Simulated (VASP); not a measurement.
# HfMg3 (I4/mmm) in VASP: relaxation of cell and atoms with PBE

Aim: the relaxation of cell and atoms of HfMg3 with PBE.

All numbers are computed with VASP 6.6.1; they aren't measurements. Logs are shortened: lines on timing, memory, paths and dates and some standing lists are left out, and cuts for length are marked.

## (1) The cell of the first run

It takes space group I4/mmm (No. 139, tetragonal). The conventional cell has a = 4.453 Å, b = 4.453 Å, c = 8.969 Å, α = 90.00°, β = 90.00°, γ = 90.00°. Within 4.1 Å of Mg (site symmetry 4/mmm) lie 4 Hf at 3.15 Å and 8 Mg at 3.16 Å. Mg (site symmetry -4m2) has 8 Mg at 3.15 to 3.16 Å and 4 Hf at 3.16 Å within 4.1 Å. Hf (site symmetry 4/mmm) has 12 Mg at 3.15 to 3.16 Å within 4.1 Å.

## (2) Relaxation of cell and atoms, PBE

Contents of INCAR:

```
SYSTEM = HfMg3
  PREC = Accurate
  ENCUT = 600
  EDIFF = 1E-6
  ISMEAR = -1
  SIGMA = 0.05
  LREAL = .False.
  LASPH = .True.
  NELM = 100
  ALGO = Normal
  ISIF = 3
  LWAVE = .False.
  LCHARG = .False.
  GGA = PE
  IBRION = 2
  NSW = 50
  EDIFFG = -0.02
```

Contents of KPOINTS:

```
regular mesh
0
Gamma
  8 8 8
  0 0 0
```

Contents of POSCAR:

```
HfMg3
1.0
   -2.2263530000      2.2263530000      4.4846200000
    2.2263530000     -2.2263530000      4.4846200000
    2.2263530000      2.2263530000     -4.4846200000
Mg Hf
3 1
Direct
    0.5000000000      0.5000000000      0.0000000000
    0.2500000000      0.7500000000      0.5000000000
    0.7500000000      0.2500000000      0.5000000000
    0.0000000000      0.0000000000      0.0000000000
```

Potentials or basis: VASP PAW PBE potentials, release 64 (Mg, Hf_pv).

Started as:

```sh
cat potpaw_PBE.64/Mg/POTCAR potpaw_PBE.64/Hf_pv/POTCAR > POTCAR
mpirun -np 1 vasp_std > vasp.out
```

OUTCAR:

```text
SYSTEM = HfMg3
   PREC = Accurate
   ENCUT = 600
   EDIFF = 1E-6
   ISMEAR = -1
   LREAL = .False.
   LASPH = .True.
   NELM = 100
   ISIF = 3
   GGA = PE
   IBRION = 2
   NSW = 50
   EDIFFG = -0.02

 ion  position               nearest neighbor table
   1  0.500  0.500  0.000-   4 3.15   4 3.15   4 3.15   4 3.15   3 3.16   2 3.16   3 3.16   2 3.16
                             2 3.16   2 3.16   3 3.16   3 3.16
   2  0.250  0.750  0.500-   3 3.15   3 3.15   3 3.15   3 3.15   4 3.16   1 3.16   4 3.16   1 3.16
                             4 3.16   4 3.16   1 3.16   1 3.16
   3  0.750  0.250  0.500-   2 3.15   2 3.15   2 3.15   2 3.15   4 3.16   1 3.16   4 3.16   1 3.16
                             1 3.16   1 3.16   4 3.16   4 3.16
   4  0.000  0.000  0.000-   1 3.15   1 3.15   1 3.15   1 3.15   3 3.16   2 3.16   3 3.16   2 3.16
                             3 3.16   3 3.16   2 3.16   2 3.16

  LATTYP: Found a body centered tetragonal cell.
 ALAT       =     4.4527060000
 C/A-ratio  =     2.0143346540

  Lattice vectors:

 A1 = (  -2.2263530000,   2.2263530000,   4.4846200000)
 A2 = (   2.2263530000,  -2.2263530000,   4.4846200000)
 A3 = (   2.2263530000,   2.2263530000,  -4.4846200000)

Analysis of symmetry for initial positions (statically):
=====================================================================
 Subroutine PRICEL returns:
 Original cell was already a primitive cell.

 Routine SETGRP: Setting up the symmetry group for a
 body centered tetragonal supercell.

 Subroutine GETGRP returns: Found 16 space group operations
 (whereof 16 operations were pure point group operations)
 out of a pool of 16 trial point group operations.

The static configuration has the point symmetry D_4h.

Analysis of symmetry for dynamics (positions and initial velocities):
=====================================================================
 Subroutine PRICEL returns:
 Original cell was already a primitive cell.

 Routine SETGRP: Setting up the symmetry group for a
 body centered tetragonal supercell.

 Subroutine GETGRP returns: Found 16 space group operations
 (whereof 16 operations were pure point group operations)
 out of a pool of 16 trial point group operations.

The dynamic configuration has the point symmetry D_4h.

 Subroutine INISYM returns: Found 16 space group operations
 (whereof 16 operations are pure point group operations),
 and found     1 'primitive' translations

----------------------------------------------------------------------------------------

                                     Primitive cell

  volume of cell :      88.9147

  direct lattice vectors                    reciprocal lattice vectors
    -2.226353000  2.226353000  4.484620000     0.000000000  0.224582535  0.111492167
     2.226353000 -2.226353000  4.484620000     0.224582535  0.000000000  0.111492167
     2.226353000  2.226353000 -4.484620000     0.224582535  0.224582535  0.000000000

  length of vectors
     5.479517488  5.479517488  5.479517488     0.250734557  0.250734557  0.317607667

  position of ions in fractional coordinates (direct lattice)
     0.500000000  0.500000000  0.000000000
     0.250000000  0.750000000  0.500000000
     0.750000000  0.250000000  0.500000000
     0.000000000  0.000000000  0.000000000

  ion indices of the primitive-cell ions
   primitive index   ion index
                 1           1
                 2           2
                 3           3
                 4           4

----------------------------------------------------------------------------------------

 KPOINTS: regular mesh

Automatic generation of k-mesh.
 Grid dimensions read from file:
 generate k-points for:    8    8    8

 Generating k-lattice:

  Cartesian coordinates                     Fractional coordinates (reciprocal lattice)
     0.000000000  0.028072817  0.013936521     0.125000000  0.000000000  0.000000000
     0.028072817  0.000000000  0.013936521     0.000000000  0.125000000  0.000000000
     0.028072817  0.028072817  0.000000000     0.000000000  0.000000000  0.125000000

  Length of vectors
     0.031341820  0.031341820  0.039700958

  Shift w.r.t. Gamma in fractional coordinates (k-lattice)
     0.000000000  0.000000000  0.000000000

 Subroutine IBZKPT returns following result:
 ===========================================

 Found     59 irreducible k-points:

 Following reciprocal coordinates:
            Coordinates               Weight
  0.000000  0.000000  0.000000      1.000000
  0.125000  0.000000  0.000000      8.000000
  0.250000  0.000000  0.000000      8.000000
  0.375000  0.000000 -0.000000      8.000000
  0.500000  0.000000  0.000000      4.000000
  0.125000  0.125000  0.000000      8.000000
[... 16 lines left out ...]
  0.250000  0.125000  0.125000     16.000000
  0.375000  0.125000  0.125000      8.000000
 [... further k-points ...]
   k-points           NKPTS =     59   k-points in BZ     NKDIM =     59   number of bands    NBANDS=     12
   number of dos      NEDOS =    301   number of ions     NIONS =      4
   total plane-waves  NPLWV = 110592
   dimension x,y,z NGX =    48 NGY =   48 NGZ =   48
   dimension x,y,z NGXF=    96 NGYF=   96 NGZF=   96
   ions per type =               3   1
   NGX,Y,Z   is equivalent  to a cutoff of  14.56, 14.56, 14.56 a.u.
   NGXF,Y,Z  is equivalent  to a cutoff of  29.13, 29.13, 29.13 a.u.
 SYSTEM =  HfMg3
   PREC   = accura    normal or accurate (medium, high low for compatibility)
   ISTART =      0    job   : 0-new  1-cont  2-samecut
   ICHARG =      2    charge: 1-file 2-atom 10-const
   ISPIN  =      1    spin polarized calculation?
   LNONCOLLINEAR =      F non collinear calculations
   LSORBIT =      F    spin-orbit coupling
   LASPH  =      T    aspherical Exc in radial PAW
   ENCUT  =  600.0 eV  44.10 Ry    6.64 a.u.  10.94 10.94 10.94*2*pi/ulx,y,z
   NELM   =    100;   NELMIN=  2; NELMDL= -5     # of ELM steps
   EDIFF  = 0.1E-05   stopping-criterion for ELM
   LREAL  =      F    real-space projection
   EDIFFG = -.2E-01   stopping-criterion for IOM
   NSW    =     50    number of steps for IOM
   IBRION =      2    ionic relax: 0-MD 1-quasi-New 2-CG
   NFREE  =      1    steps in history (QN), initial steepest desc. (CG)
   ISIF   =      3    stress and relaxation
   ISYM   =      2    0-nonsym 1-usesym 2-fastsym
   POTIM  = 0.5000    time-step for ionic-motion
   TEBEG  =    0.0;   TEEND  =   0.0 temperature during run
   PSTRESS=    0.0 pullay stress
   NELECT =      16.0000    total number of electrons
   NUPDOWN=      -1.0000    fix difference up-down
   EMIN   =  10.00;   EMAX   =-10.00  energy-range for DOS
   EFERMI =   0.00;   METHOD = LEGACY
   ISMEAR =    -1;   SIGMA  =   0.05  broadening in eV -4-tet -1-fermi 0-gaus
   EFERMI_NEDOS =   21; number of points for ismear=-14 and -15
   IALGO  =     38    algorithm
   IMIX   =      4    mixing-type and parameters
     AMIX     =   0.40;   BMIX     =  1.00
     AMIX_MAG =   1.60;   BMIX_MAG =  1.00
  volume/ion in A,a.u.               =      22.23       150.01
  Fermi-wavevector in a.u.,A,eV,Ry     =   0.924252  1.746582 11.622657  0.854241
  Thomas-Fermi vector in A             =   2.049977
   LORBIT       =      0    0 simple, 1 ext, 2 COOP (PROOUT), +10 PAW based schemes
   GGA     = PE    functional components
   LHFCALC =     F    Hartree Fock is set to
   AEXX    =    0.0000 exact exchange contribution
   IVDW    =     0    specifies the selected vdW correction
   LEPSILON=     F    determine dielectric tensor
   LRPA    =     F    only Hartree local field effects (RPA)
 conjugate gradient relaxation of ions
 non-spin polarized calculation
  energy-cutoff  :      600.00
  volume of cell :       88.91
 maximum number of plane-waves:      3000
 NGX is ok and might be reduce to    48
   NGX = 21   NGY = 21   NGZ = 21

--------------------------------------- Ionic step        1  -------------------------------------------

 number of electron      16.0000001 magnetization

 Free energy of the ion-electron system (eV)
  ---------------------------------------------------
  ext. energy  EPLUGINS =         0.00000000
  ---------------------------------------------------
  free energy    TOTEN  =       -13.47750253 eV

  energy without entropy =      -13.44355791  energy(sigma->0) =      -13.46053022

------------------------ aborting loop because EDIFF is reached ----------------------------------------

  FORCE on cell =-STRESS in cart. coord.  units (eV):
  Direction    XX          YY          ZZ          XY          YZ          ZX
  --------------------------------------------------------------------------------------
  -------------------------------------------------------------------------------------
  Total        0.2280070      0.2280070     -0.7023383      0.0000000      0.0000000      0.0000000
  in kB        4.1085177      4.1085177    -12.6556149      0.0000000      0.0000000      0.0000000
  external PRESSURE =      -1.4795265 kB  Pullay stress =       0.0000000 kB
[... 95 lines left out ...]
  FREE ENERGIE OF THE ION-ELECTRON SYSTEM (eV)
  ---------------------------------------------------
  free  energy   TOTEN  =       -13.5017147248 eV

  energy  without entropy=      -13.4700050818  energy(sigma->0) =      -13.48585990

 E-fermi :   4.7823     XC(G=0): -10.2594

 val. band max:        4.7530149600   @ k =   0.1250   0.0000   0.0000
 cond. band min:       4.7837763599   @ k =   0.3750   0.1250   0.0000
 fundamental gap:      0.0307613999
 Fermi energy:         4.7822751989

 k-point     1 :       0.0000    0.0000    0.0000
  band No.  band energies     occupation
      1     -25.9273      2.00000
      2     -25.9273      2.00000
      3     -25.9184      2.00000
      4      -3.3111      2.00000
      5       3.5595      2.00000
      6       3.5595      2.00000
      7       3.8098      2.00000
      8       4.2596      1.99994
      9       4.9501      0.06740
     10       6.9000      0.00000
     11       6.9000      0.00000
     12       7.8669      0.00000
[... 333 lines left out ...]
      1     -25.9393      2.00000
      2     -25.9344      2.00000
      3     -25.9249      2.00000
      4      -0.2342      2.00000
      5       0.1793      2.00000
      6       1.9573      2.00000
      7       2.7716      2.00000
      8       4.8316      0.54299
      9       5.1464      0.00137
     10       6.2394      0.00000
     11       6.6522      0.00000
     12       7.1574      0.00000

 [... further k-points ...]

[... ionic steps 4 to 16 ...]

--------------------------------------- Ionic step       17  -------------------------------------------

 number of electron      16.0000000 magnetization

------------------------ aborting loop because EDIFF is reached ----------------------------------------
[... 71 lines left out ...]
--------------------------------------- Ionic step       19  -------------------------------------------

 number of electron      16.0000000 magnetization

 Free energy of the ion-electron system (eV)
  ---------------------------------------------------
  ext. energy  EPLUGINS =         0.00000000
  ---------------------------------------------------
  free energy    TOTEN  =       -13.68005692 eV

  energy without entropy =      -13.66716980  energy(sigma->0) =      -13.67361336

 E-fermi :   3.3084     XC(G=0):  -9.3988

 val. band max:        3.2329201082   @ k =  -0.2500   0.2500   0.2500
 cond. band min:       3.3167984567   @ k =   0.5000   0.3750   0.0000
 fundamental gap:      0.0838783485
 Fermi energy:         3.3084136708

 k-point     1 :       0.0000    0.0000    0.0000
  band No.  band energies     occupation
      1     -28.0318      2.00000
      2     -28.0265      2.00000
      3     -28.0265      2.00000
      4      -3.7902      2.00000
      5       2.3092      2.00000
      6       2.3132      2.00000
      7       2.3132      2.00000
      8       3.6012      0.00572
      9       3.6398      0.00265
     10       5.2976      0.00000
     11       5.3042      0.00000
     12       5.3042      0.00000
[... 376 lines left out ...]
  FREE ENERGIE OF THE ION-ELECTRON SYSTEM (eV)
  ---------------------------------------------------
  free  energy   TOTEN  =       -13.6800569197 eV

  energy  without entropy=      -13.6671698004  energy(sigma->0) =      -13.67361336

 reached required accuracy - stopping structural energy minimisation
```

It took 24 min on 1 thread of Intel Xeon 6975P-C (Granite Rapids), shared host; peak memory 0.4 GiB.

What came out:

| Property | Result |
| --- | --- |
| Free energy | -13.6801 eV |
| Relaxed volume | 21.74 Å³/atom |
| Relaxed cell | a = 4.981 Å, b = 4.981 Å, c = 4.981 Å, α = 120.31°, β = 120.31°, γ = 89.47° |
| Space group after relaxing (to 0.05 Å) | Fm-3m (No. 225) |
| Energy gained by relaxing | 50.6 meV/atom |
| Ionic steps | 19 |
| Pressure after relaxing | 0.0 GPa |
| Band gap on the k mesh | zero (band 8 reaches 3.72 eV, above the bottom of band 9 at 2.36 eV) |

Step by step:
```csv
step,energy change (eV),largest force (eV/Å),pressure (GPa),volume (Å³)
1,0.0000,0.0000,-0.15,88.91
2,-0.0069,0.0000,-0.02,88.65
3,-0.0242,0.0000,0.37,87.80
4,-0.0513,0.0000,1.33,85.92
5,-0.0933,0.0000,4.25,81.36
6,1.5416,0.0000,22.45,68.87
7,-0.0926,0.0000,4.42,81.14
8,-0.0846,0.0000,5.16,80.25
9,-0.0855,0.0000,5.16,80.25
10,-0.0882,0.0000,5.16,80.24
11,-0.0926,0.0000,5.17,80.21
12,-0.0966,0.0000,5.23,80.13
13,-0.1026,0.0000,5.06,80.31
14,-0.1193,0.0000,4.56,80.87
15,-0.1479,0.0000,3.59,81.98
16,-0.1866,0.0000,1.87,84.25
17,-0.1960,0.0000,-1.11,88.90
18,-0.2026,0.0000,-0.05,87.10
19,-0.2026,0.0000,0.04,86.96
```

Final structure:
```
CELL_PARAMETERS angstrom
-2.47879 2.47879 3.53802
2.47879 -2.47879 3.53802
2.47879 2.47879 -3.53802
ATOMIC_POSITIONS crystal
Mg 0.50000 0.50000 0.00000
Mg 0.25000 0.75000 0.50000
Mg 0.75000 0.25000 0.50000
Hf 0.00000 0.00000 0.00000
```

Levels at points of the mesh, in eV from the Fermi level:
```csv
k point,band 4,band 5,band 6,band 7,band 8,band 9,band 10,band 11,band 12
"(0.00, 0.00, 0.00)",-7.10,-1.00,-1.00,-1.00,0.29,0.33,1.99,2.00,2.00
"(0.50, 0.00, 0.00)",-4.91,-4.45,-1.17,-1.14,0.18,0.91,0.94,1.42,1.48
"(0.50, 0.50, 0.00)",-4.24,-3.63,-2.30,-1.08,-0.96,-0.95,1.02,1.07,1.15
"(0.50, 0.50, 0.50)",-4.28,-3.69,-2.26,-1.04,-0.91,-0.91,1.04,1.04,1.14
```

Caveat: spin-orbit coupling is left out, which moves the levels of the heavy elements.
